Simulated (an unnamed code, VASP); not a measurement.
# CoS2: VASP beside the unnamed code, part 2 of 2

Wanted: the spread between two codes on one cell, functional and k mesh. Of the first pair: The structure shown is the start of the unnamed-code relaxation below; VASP solves that cell, so the two are compared at the walk's first step.

VASP 6.6.1 and the unnamed code.

So far: Starting point; the unnamed code: relaxation, PBEsol with D3(BJ).

## Step 3: VASP: single point, PBEsol with D3(BJ), start cell, pair 1

Level of this step: PBEsol with D3(BJ), zero-moment start; plane waves and PAW (S, Co) (VASP).

The same cell, functional, mesh and smearing now go to VASP, with its own data sets.

Lines of VASP's logs that name or quote its potential files are left out.

Input file INCAR:

```
SYSTEM = CoS2
PREC = Accurate
ENCUT = 520
EDIFF = 1E-06
NELM = 200
ISMEAR = -1
SIGMA = 0.05
LREAL = .FALSE.
ALGO = Normal
GGA = PS
IVDW = 12
NBANDS = 30
ISPIN = 2
MAGMOM = 0 0 0 0 -0 -0
LASPH = .TRUE.
LMAXMIX = 4
LORBIT = 11
LWAVE = .FALSE.
LCHARG = .FALSE.
ISIF = 2
GGA_COMPAT = .FALSE.
KPAR = 2
```

Input file POSCAR:

```
CoS2
1.0
    3.2097260000      0.0000000000      0.0000000000
   -1.6048630000      2.7797040000      0.0000000000
    0.0000000000      0.0000000000     24.6388610000
S Co
4 2
Direct
    0.6666666666      0.3333333334      0.6956028122
    1.0000000000      0.0000000000      0.5925649729
    1.0000000000      0.0000000000      0.4074350271
    0.3333333333      0.6666666667      0.3043971878
    0.3333333333      0.6666666667      0.6440838722
    0.6666666666      0.3333333334      0.3559161278
```

Input file KPOINTS:

```
Automatic mesh
0
Gamma
12 12 1
0 0 0
```

Potentials, in the order of the species: S and Co (PBE family, release 64).

Command:

```sh
> mpirun -np 2 vasp_std
```

Numbers of over 12 decimals in the logs are rounded to 6 here.

What it wrote:

```text
[banner, memory and clock lines left out]
running    2 mpi-ranks, on    1 nodes
 distrk:  each k-point on    1 cores,    2 groups
 distr:  one band on    1 cores,    1 groups

 POSCAR found type information on POSCAR S Co
 POSCAR found :  2 types and       6 ions
|                                                                             |
|               ----> ADVICE to this user running VASP <----                  |
|                                                                             |
|     You enforced a specific xc type in the INCAR file but a different       |
|     [... a line on the potential file left out ...]
|     I HOPE YOU KNOW WHAT YOU ARE DOING!                                     |
|                                                                             |

 LDA part: xc-table for (Slater+PW92), standard interpolation
 POSCAR, INCAR and KPOINTS ok, starting setup
 FFT: planning ... GRIDC
 FFT: planning ... GRID_SOFT
 FFT: planning ... GRID
 WAVECAR not read
 entering main loop
       N       E                     dE             d eps       ncg     rms          rms(c)
DAV:   1     0.335724629717E+03    0.33572E+03   -0.16816E+04  2280   0.120E+03
DAV:   2     0.940753432075E+01   -0.32632E+03   -0.30924E+03  2662   0.279E+02
DAV:   3    -0.382678070461E+02   -0.47675E+02   -0.46058E+02  2814   0.115E+02
DAV:   4    -0.403295316289E+02   -0.20617E+01   -0.20499E+01  2740   0.278E+01
DAV:   5    -0.404003447494E+02   -0.70813E-01   -0.70785E-01  3374   0.499E+00    0.280E+01
DAV:   6    -0.641714341340E+02   -0.23771E+02   -0.12052E+02  2860   0.174E+02    0.531E+01
DAV:   7    -0.392847816910E+02    0.24887E+02   -0.28026E+01  2824   0.952E+01    0.214E+01
DAV:   8    -0.353018674906E+02    0.39829E+01   -0.27985E+01  3518   0.865E+01    0.112E+01
DAV:   9    -0.348852421688E+02    0.41663E+00   -0.62513E+00  3290   0.239E+01    0.325E+00
DAV:  10    -0.348763478734E+02    0.88943E-02   -0.24154E-01  3492   0.339E+00    0.248E+00
DAV:  11    -0.348583616811E+02    0.17986E-01   -0.44228E-02  3084   0.168E+00    0.963E-01
DAV:  12    -0.348567697089E+02    0.15920E-02   -0.37764E-03  3124   0.384E-01    0.458E-01
DAV:  13    -0.348565526490E+02    0.21706E-03   -0.64882E-04  3144   0.197E-01    0.286E-01
DAV:  14    -0.348564689828E+02    0.83666E-04   -0.45754E-04  2676   0.900E-02    0.135E-01
[...]
DAV:  20    -0.348564847933E+02   -0.12058E-04   -0.62508E-07  1892   0.451E-03    0.536E-03
DAV:  21    -0.348565062894E+02   -0.21496E-04   -0.10588E-06  1940   0.393E-03    0.227E-03
DAV:  22    -0.348565159025E+02   -0.96130E-05   -0.11064E-06  1996   0.351E-03    0.237E-03
DAV:  23    -0.348565306105E+02   -0.14708E-04   -0.30505E-07  1770   0.193E-03    0.225E-03
DAV:  24    -0.348565378550E+02   -0.72444E-05   -0.15685E-07  1714   0.144E-03    0.104E-03
DAV:  25    -0.348565396922E+02   -0.18373E-05   -0.53464E-08  1674   0.101E-03    0.573E-04
DAV:  26    -0.348565422433E+02   -0.25511E-05   -0.11465E-07  1696   0.122E-03    0.397E-04
DAV:  27    -0.348565427178E+02   -0.47449E-06   -0.22933E-08  1716   0.582E-04
   1 F= -.35996547E+02 E0= -.35968371E+02  d E =-.563512E-01  mag=    -0.0011
```

Parts of OUTCAR (step 3):

```text
ion  position               nearest neighbor table
   1  0.667  0.333  0.696-   5 2.25   5 2.25   5 2.25
   2  0.000  0.000  0.593-   5 2.25   5 2.25   5 2.25
   3  0.000  0.000  0.407-   6 2.25   6 2.25   6 2.25
   4  0.333  0.667  0.304-   6 2.25   6 2.25   6 2.25
   5  0.333  0.667  0.644-   2 2.25   2 2.25   2 2.25   1 2.25   1 2.25   1 2.25
   6  0.667  0.333  0.356-   3 2.25   3 2.25   3 2.25   4 2.25   4 2.25   4 2.25

  LATTYP: Found a hexagonal cell.
 ALAT       =     3.2097260000
 C/A-ratio  =     7.6763128691

 Subroutine GETGRP returns: Found 12 space group operations
 (whereof 12 operations were pure point group operations)

The static configuration has the point symmetry D_3d.

 Found     19 irreducible k-points:

   k-points           NKPTS =     19   k-points in BZ     NKDIM =     19   number of bands    NBANDS=     30

   dimension x,y,z NGX =    24 NGY =   24 NGZ =  192
   dimension x,y,z NGXF=    48 NGYF=   48 NGZF=  384

   ENCUT  =  520.0 eV  38.22 Ry    6.18 a.u.   5.97  5.97 45.81*2*pi/ulx,y,z

   NELECT =      42.0000    total number of electrons

 k-points in reciprocal lattice and weights: Automatic mesh
   0.00000000  0.00000000  0.00000000       0.007
   0.08333333  0.00000000  0.00000000       0.042
   0.16666667 -0.00000000  0.00000000       0.042
   0.25000000  0.00000000  0.00000000       0.042
   0.33333333 -0.00000000  0.00000000       0.042
   0.41666667  0.00000000  0.00000000       0.042
   0.50000000  0.00000000  0.00000000       0.021
   0.08333333  0.08333333  0.00000000       0.042
   0.16666667  0.08333333  0.00000000       0.083
[...]
0.33333333  0.25000000  0.00000000       0.083
   0.33333333  0.33333333  0.00000000       0.014

 average (electrostatic) potential at core
       1 -92.3323       2 -92.3341       3 -92.3341       4 -92.3323       5 -88.8287
       6 -88.8287

 E-fermi :  -0.6628

 spin component 1
 k-point     1 :       0.0000    0.0000    0.0000
  band No.  band energies     occupation
    ...
     14      -2.1218      1.00000
     15      -1.9279      1.00000
     16      -1.6758      1.00000
     17      -1.3096      1.00000
     18      -1.2309      0.99999
     19      -0.1744      0.00006
     20      -0.1744      0.00006
     21      -0.1713      0.00005
     22      -0.1713      0.00005
     23       2.0554      0.00000
    ...

 k-point     2 :       0.0833    0.0000    0.0000
  band No.  band energies     occupation
    ...
     14      -2.2143      1.00000
     15      -1.7534      1.00000
     16      -1.5250      1.00000
     17      -1.4310      1.00000
     18      -1.3652      1.00000
     19      -0.3681      0.00275
     20      -0.3389      0.00153
     21      -0.1795      0.00006
     22      -0.1764      0.00006
     23       1.6292      0.00000
    ...

 k-point     3 :       0.1667   -0.0000    0.0000
  band No.  band energies     occupation
    ...
     14      -2.4162      1.00000
     15      -1.6899      1.00000
     16      -1.6625      1.00000
     17      -1.4333      1.00000
     18      -1.2387      0.99999
     19      -0.6023      0.22977
     20      -0.5508      0.09623
     21      -0.2749      0.00043
     22      -0.2720      0.00040
     23       0.8740      0.00000
    ...

 k-point     4 :       0.2500    0.0000    0.0000
  band No.  band energies     occupation
    ...
     16      -1.8412      1.00000
     17      -1.5418      1.00000
     18      -1.4358      1.00000
     19      -0.7695      0.89413
     20      -0.7192      0.75527
     21      -0.5501      0.09489
     22      -0.5475      0.09054
     23       0.6313      0.00000
     24       0.7405      0.00000
     25       1.6599      0.00000
    ...

 k-point     5 :       0.3333   -0.0000    0.0000
  band No.  band energies     occupation
    ...
     18      -1.8339      1.00000
     19      -0.9445      0.99644
     20      -0.9426      0.99630
     21      -0.9071      0.99250
     22      -0.8716      0.98488
     23       0.9766      0.00000
     24       1.0868      0.00000
     25       1.6393      0.00000
     26       1.6467      0.00000
     27       5.3636      0.00000
    ...

 k-point     6 :       0.4167    0.0000    0.0000
  band No.  band energies     occupation
    ...
     18      -1.9377      1.00000
     19      -1.3266      1.00000
     20      -1.3257      1.00000
     21      -1.0923      0.99981
     22      -1.0792      0.99976
     23       1.3475      0.00000
     24       1.4188      0.00000
     25       1.6486      0.00000
     26       1.6567      0.00000
     27       5.0876      0.00000
    ...

 Edisp (eV)   -1.14000

  Total      -4.56326    -4.56325    -3.31687     0.00000     0.00000     0.00000
  in kB     -33.25816   -33.25815   -24.17415     0.00000     0.00000     0.00000
  external pressure =      -30.23 kB  Pullay stress =        0.00 kB

  energy-cutoff  :      520.00
  volume of cell :      219.83
      direct lattice vectors                 reciprocal lattice vectors
     3.209726000  0.000000000  0.000000000     0.311553073  0.179875267  0.000000000
    -1.604863000  2.779704000  0.000000000     0.000000000  0.359750535  0.000000000
     0.000000000  0.000000000 24.638861000     0.000000000  0.000000000  0.040586292

 POSITION                                       TOTAL-FORCE (eV/Angst)
 -----------------------------------------------------------------------------------
      1.60486      0.92657     17.13886        -0.000000     -0.000000     -0.542503
      0.00000      0.00000     14.60013         0.000000     -0.000000      0.490191
      0.00000      0.00000     10.03873         0.000000      0.000000     -0.490191
     -0.00000      1.85314      7.50000        -0.000000      0.000000      0.542503
     -0.00000      1.85314     15.86949        -0.000000     -0.000000     -0.039707
      1.60486      0.92657      8.76937        -0.000000      0.000000      0.039707
 -----------------------------------------------------------------------------------
    total drift:                                0.000000     -0.000000     -0.000000

  FREE ENERGIE OF THE ION-ELECTRON SYSTEM (eV)
  ---------------------------------------------------
  free  energy   TOTEN  =       -35.9965468241 eV

  energy  without entropy=      -35.9401955948  energy(sigma->0) =      -35.96837121

 total charge
# of ion       s       p       d       tot
------------------------------------------
    1        1.364   2.243   0.000   3.607
    2        1.364   2.242   0.000   3.606
    3        1.364   2.242   0.000   3.606
    4        1.364   2.243   0.000   3.607
    5        0.460   0.622   7.388   8.471
    6        0.460   0.622   7.388   8.471
--------------------------------------------------
tot          6.378  10.213  14.776  31.367

 magnetization (x)
# of ion       s       p       d       tot
------------------------------------------
    1       -0.000  -0.000   0.000  -0.000
    2       -0.000  -0.000   0.000  -0.000
    3       -0.000  -0.000   0.000  -0.000
    4       -0.000  -0.000   0.000  -0.000
    5       -0.000  -0.000  -0.000  -0.000
    6       -0.000  -0.000  -0.000  -0.000
--------------------------------------------------
tot         -0.000  -0.000  -0.001  -0.001

[... 6 further parts left out ...]
```

This run allows spin, but its moments start at zero, where symmetry between the spins tends to hold them, although Co can carry a moment.

## Step 4: Side by side

Known differences besides the potentials themselves: the data sets hold 58 valence electrons in the unnamed code (on its default PAW (the set named soft_2) files) and 42 in VASP; the cutoff is 420 eV in the unnamed code and 520 eV in VASP; the unnamed code makes its cores anew for this functional, VASP keeps those of its PBE data sets. Total energies have different zeros and are not compared.

Forces (eV/Å; atoms numbered as in POSCAR):

```csv
atom,"unnamed code x, y, z","VASP x, y, z"
S1,"0.000, 0.000, -0.536","0.000, 0.000, -0.543"
S2,"0.000, 0.000, 0.484","0.000, 0.000, 0.490"
S3,"0.000, 0.000, -0.484","0.000, 0.000, -0.490"
S4,"0.000, 0.000, 0.536","0.000, 0.000, 0.543"
Co5,"0.000, 0.000, -0.039","0.000, 0.000, -0.040"
Co6,"0.000, 0.000, 0.039","0.000, 0.000, 0.040"
```

The forces differ by 3.0 meV/Å r.m.s., which is 1.2 % of the r.m.s. force of 0.244 eV/Å (both taken over all components). Moments aren't recorded for both runs of this pair, so they may hold unlike magnetic states. Where the cell holds vacuum, a pressure given here is an average over it and none of the material.

## Step 5: unnamed code: relaxation, PBEsol with D3(BJ)

This run makes the geometry at which the two programs are then compared.

The structure compared here is the end of the unnamed-code relaxation.

This is the run of step 2 again, met here at its other cell.

## Step 6: VASP: single point, PBEsol with D3(BJ), cell relaxed in part, pair 2

The same cell, functional, mesh and smearing now go to VASP, with its own data sets.

Changes to INCAR since step 3:

```diff
@@ -2,3 +2,3 @@
 PREC = Accurate
-ENCUT = 520
+ENCUT = 600
 EDIFF = 1E-06
```

Input file POSCAR:

```
CoS2
1.0
    3.3510433411      0.0000000000      0.0000000000
   -1.6755216706      2.9020886626      0.0000000000
    0.0000000000      0.0000000000     24.6388607080
S Co
4 2
Direct
    0.6666666666      0.3333333334      0.6297662821
    1.0000000000      0.0000000000      0.5434798480
    1.0000000000      0.0000000000      0.4565201520
    0.3333333333      0.6666666667      0.3702337179
    0.3333333333      0.6666666667      0.5814419771
    0.6666666666      0.3333333334      0.4185580229
```

KPOINTS is that of step 3.

Command:

```sh
> mpirun -np 2 vasp_std
```

What it wrote:

```text
[banner, memory and clock lines left out]
running    2 mpi-ranks, on    1 nodes
[...]
[... a notice as in an earlier step ...]

 LDA part: xc-table for (Slater+PW92), standard interpolation
 POSCAR, INCAR and KPOINTS ok, starting setup
[...]
entering main loop
       N       E                     dE             d eps       ncg     rms          rms(c)
DAV:   1     0.369082684963E+03    0.36908E+03   -0.17938E+04  2280   0.132E+03
DAV:   2     0.163155141859E+02   -0.35277E+03   -0.33299E+03  2708   0.293E+02
DAV:   3    -0.372685141853E+02   -0.53584E+02   -0.51802E+02  2860   0.127E+02
DAV:   4    -0.398059378238E+02   -0.25374E+01   -0.25166E+01  2794   0.311E+01
[...]
DAV:  22    -0.354564667340E+02   -0.36640E-05   -0.12427E-07  1728   0.253E-03    0.742E-04
DAV:  23    -0.354564705255E+02   -0.37915E-05   -0.12285E-07  1726   0.131E-03    0.648E-04
DAV:  24    -0.354564713016E+02   -0.77612E-06   -0.10915E-07  1758   0.115E-03
   1 F= -.36895695E+02 E0= -.36895151E+02  d E =-.108823E-02  mag=     0.0000
```

Hardware: 2 MPI ranks of Intel Xeon Platinum 8259CL at 2.50GHz (Skylake/Cascade Lake), shared host.

OUTCAR, selected parts (step 6):

```text
 Edisp (eV)   -1.43922

  Total      -0.03602    -0.03602    -0.11429     0.00000     0.00000     0.00000
  in kB      -0.24083    -0.24083    -0.76423     0.00000     0.00000     0.00000
  external pressure =       -0.42 kB  Pullay stress =        0.00 kB

 POSITION                                       TOTAL-FORCE (eV/Angst)
 -----------------------------------------------------------------------------------
      1.67552      0.96736     15.51672         0.000000     -0.000000     -0.022750
      0.00000      0.00000     13.39072        -0.000000     -0.000000     -0.067077
      0.00000      0.00000     11.24814        -0.000000      0.000000      0.067077
     -0.00000      1.93473      9.12214        -0.000000      0.000000      0.022750
     -0.00000      1.93473     14.32607         0.000000      0.000000      0.050753
      1.67552      0.96736     10.31279        -0.000000     -0.000000     -0.050753
 -----------------------------------------------------------------------------------
    total drift:                                0.000000     -0.000000     -0.000000

  FREE ENERGIE OF THE ION-ELECTRON SYSTEM (eV)
  ---------------------------------------------------
  free  energy   TOTEN  =       -36.8956949296 eV

  energy  without entropy=      -36.8946066955  energy(sigma->0) =      -36.89515081

 magnetization (x)
# of ion       s       p       d       tot
------------------------------------------
    1        0.000   0.000   0.000   0.000
    2       -0.000   0.000   0.000   0.000
    3       -0.000   0.000   0.000   0.000
    4        0.000   0.000   0.000   0.000
    5       -0.000  -0.000   0.000  -0.000
    6       -0.000  -0.000   0.000  -0.000
--------------------------------------------------
tot         -0.000   0.000   0.000  -0.000

[... 1 part as in an earlier step ...]

[... 2 further parts left out ...]
[key lines of the parts left out:]
E-fermi :  -0.7797
```

## Step 7: Side by side

What differs besides the data sets and the points named for the pairs above, as far as they apply: the data sets hold 58 valence electrons in the unnamed code (on its default PAW (the set named soft_2) files) and 42 in VASP; the cutoff is 420 eV in the unnamed code and 600 eV in VASP; the unnamed code's pressure holds a Pulay correction, VASP's none. Total energies have different zeros and are not compared.

Compared:

```csv
quantity,unnamed code,VASP,difference
pressure (GPa),0.00,-0.04,+0.04
gap on the k mesh (eV),0.433,0.403,+0.030
```

Forces (eV/Å; atoms numbered as in POSCAR):

```csv
atom,"unnamed code x, y, z","VASP x, y, z"
S1,"0.000, 0.000, -0.002","0.000, 0.000, -0.023"
S2,"0.000, 0.000, 0.001","0.000, 0.000, -0.067"
S3,"0.000, 0.000, -0.001","0.000, 0.000, 0.067"
S4,"0.000, 0.000, 0.002","0.000, 0.000, 0.023"
Co5,"0.000, 0.000, 0.001","0.000, 0.000, 0.051"
Co6,"0.000, 0.000, -0.001","0.000, 0.000, -0.051"
```

The forces differ by 29 meV/Å r.m.s., where the r.m.s. force is 0.001 eV/Å in the unnamed code and 0.029 eV/Å in VASP: the atoms lie near their places of rest in the unnamed code, so a percentage would say little (all taken over all components). A gap on the mesh is an upper bound, since the band edges may lie between its points. Where the cell holds vacuum, a pressure given here is an average over it and none of the material.

## Step 8: Further runs

Further runs change the set-up of one program: the unnamed code's method, potentials or start, or VASP's data sets, cutoff or form of LDA. The table gives the unnamed code less VASP for each quantity, since a change that brings one quantity closer may part another.

```csv
run,r.m.s. force difference (meV/Å),pressure (GPa),gap on the k mesh (eV)
as above,29,0.037,0.030
VASP with the data sets S and Co_sv,20,0.36,0.0047
```

## Step 9: Summary of results

| Quantity | Value |
| --- | --- |
| r.m.s. force difference (single point, PBEsol with D3(BJ), start cell, pair 1) | 1.2 % of the r.m.s. force |
| r.m.s. force difference (single point, PBEsol with D3(BJ), cell relaxed in part, pair 2) | 29 meV/Å |

The r.m.s. force difference is 29 meV/Å (single point, PBEsol with D3(BJ), cell relaxed in part, pair 2), beyond the 12 meV/Å picked in this series as the mark of a large difference. The data sets hold unlike numbers of valence electrons (58 in the unnamed code and 42 in VASP), so part of the differences may come from the potentials. Single point, PBEsol with D3(BJ), cell relaxed in part, pair 2, VASP with the data sets S and Co_sv: r.m.s. force difference goes from 29 to 20 meV/Å; the difference in pressure goes from 0.037 to 0.36 GPa; the difference in gap on the k mesh goes from 0.030 to 0.0047 eV. Such differences can come from data sets, numerical settings and the points named under the comparisons, not from the functional's error against experiment.

[Lines on the potential files, build, host, timing and source positions are cut from VASP's logs without a mark.]

[Logs are printed without paths, hosts, clocks, repeated set-up lines and the standing remarks that a program may print on its own settings, such as how far it seeks lower states.]

[Hosts, paths, dates, database ids (printed as entryN), source tags and the programs' standing remarks are cut or masked in the printed files.]

[VASP runs that did not converge can be left out without a line of their own.]
